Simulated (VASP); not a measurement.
Input of a VASP 6.6.1 run:

Contents of INCAR:

```
PREC = Accurate
ENCUT = 520
EDIFF = 1E-7
ISMEAR = 0
SIGMA = 0.1
LREAL = F
LASPH = T
NELM = 120
ALGO = Normal
ISIF = 2
LWAVE = F
LCHARG = F
ISPIN = 2
MAGMOM = 3 0 0 0
LORBIT = 11
LMAXMIX = 4
GGA = PE
```

File KPOINTS:

```
Automatic mesh
0
Gamma
  9 6 5
```

POSCAR

```
Mg3Fe
2.9334
    0.999996931888      0.000000000000      0.000000000000
    0.000000000000      1.591862003136      0.000000000000
    0.000000000000      0.000000000000      1.755240335447
Fe Mg
1 3
Direct
    0.0000000000      0.0000000000      0.1588130000
    0.0000000000      0.5000000000      0.8578410000
    0.5000000000      0.5000000000      0.3201740000
    0.5000000000      0.0000000000      0.6631730000
```

Potentials or basis: VASP PAW PBE potentials, release 64 (Fe, Mg).

Launch:

```bash
$ cat potpaw_PBE.64/Fe/POTCAR potpaw_PBE.64/Mg/POTCAR > POTCAR
$ mpirun -np 1 vasp_std > vasp.out
```

**Question.** What does it give for the band gap on the k mesh?

**Answer.** None (metal or under the smearing width).

**Question.** Estimate the pressure.

**Answer.** 3.0 GPa.

**Question.** Predict the largest force.

**Answer.** 0.166 eV/Å.

Forces in eV/Å, atoms in the order of the input:
```
Fe   0.000  0.000  0.071
Mg   0.000  0.000 -0.166
Mg   0.000  0.000  0.154
Mg   0.000  0.000 -0.059
```

The PBE single point behind this (4 atoms in its input) needed 3.4 min of wall time on one MPI rank of Intel Xeon Platinum 8375C (Ice Lake). The host was shared with other jobs.
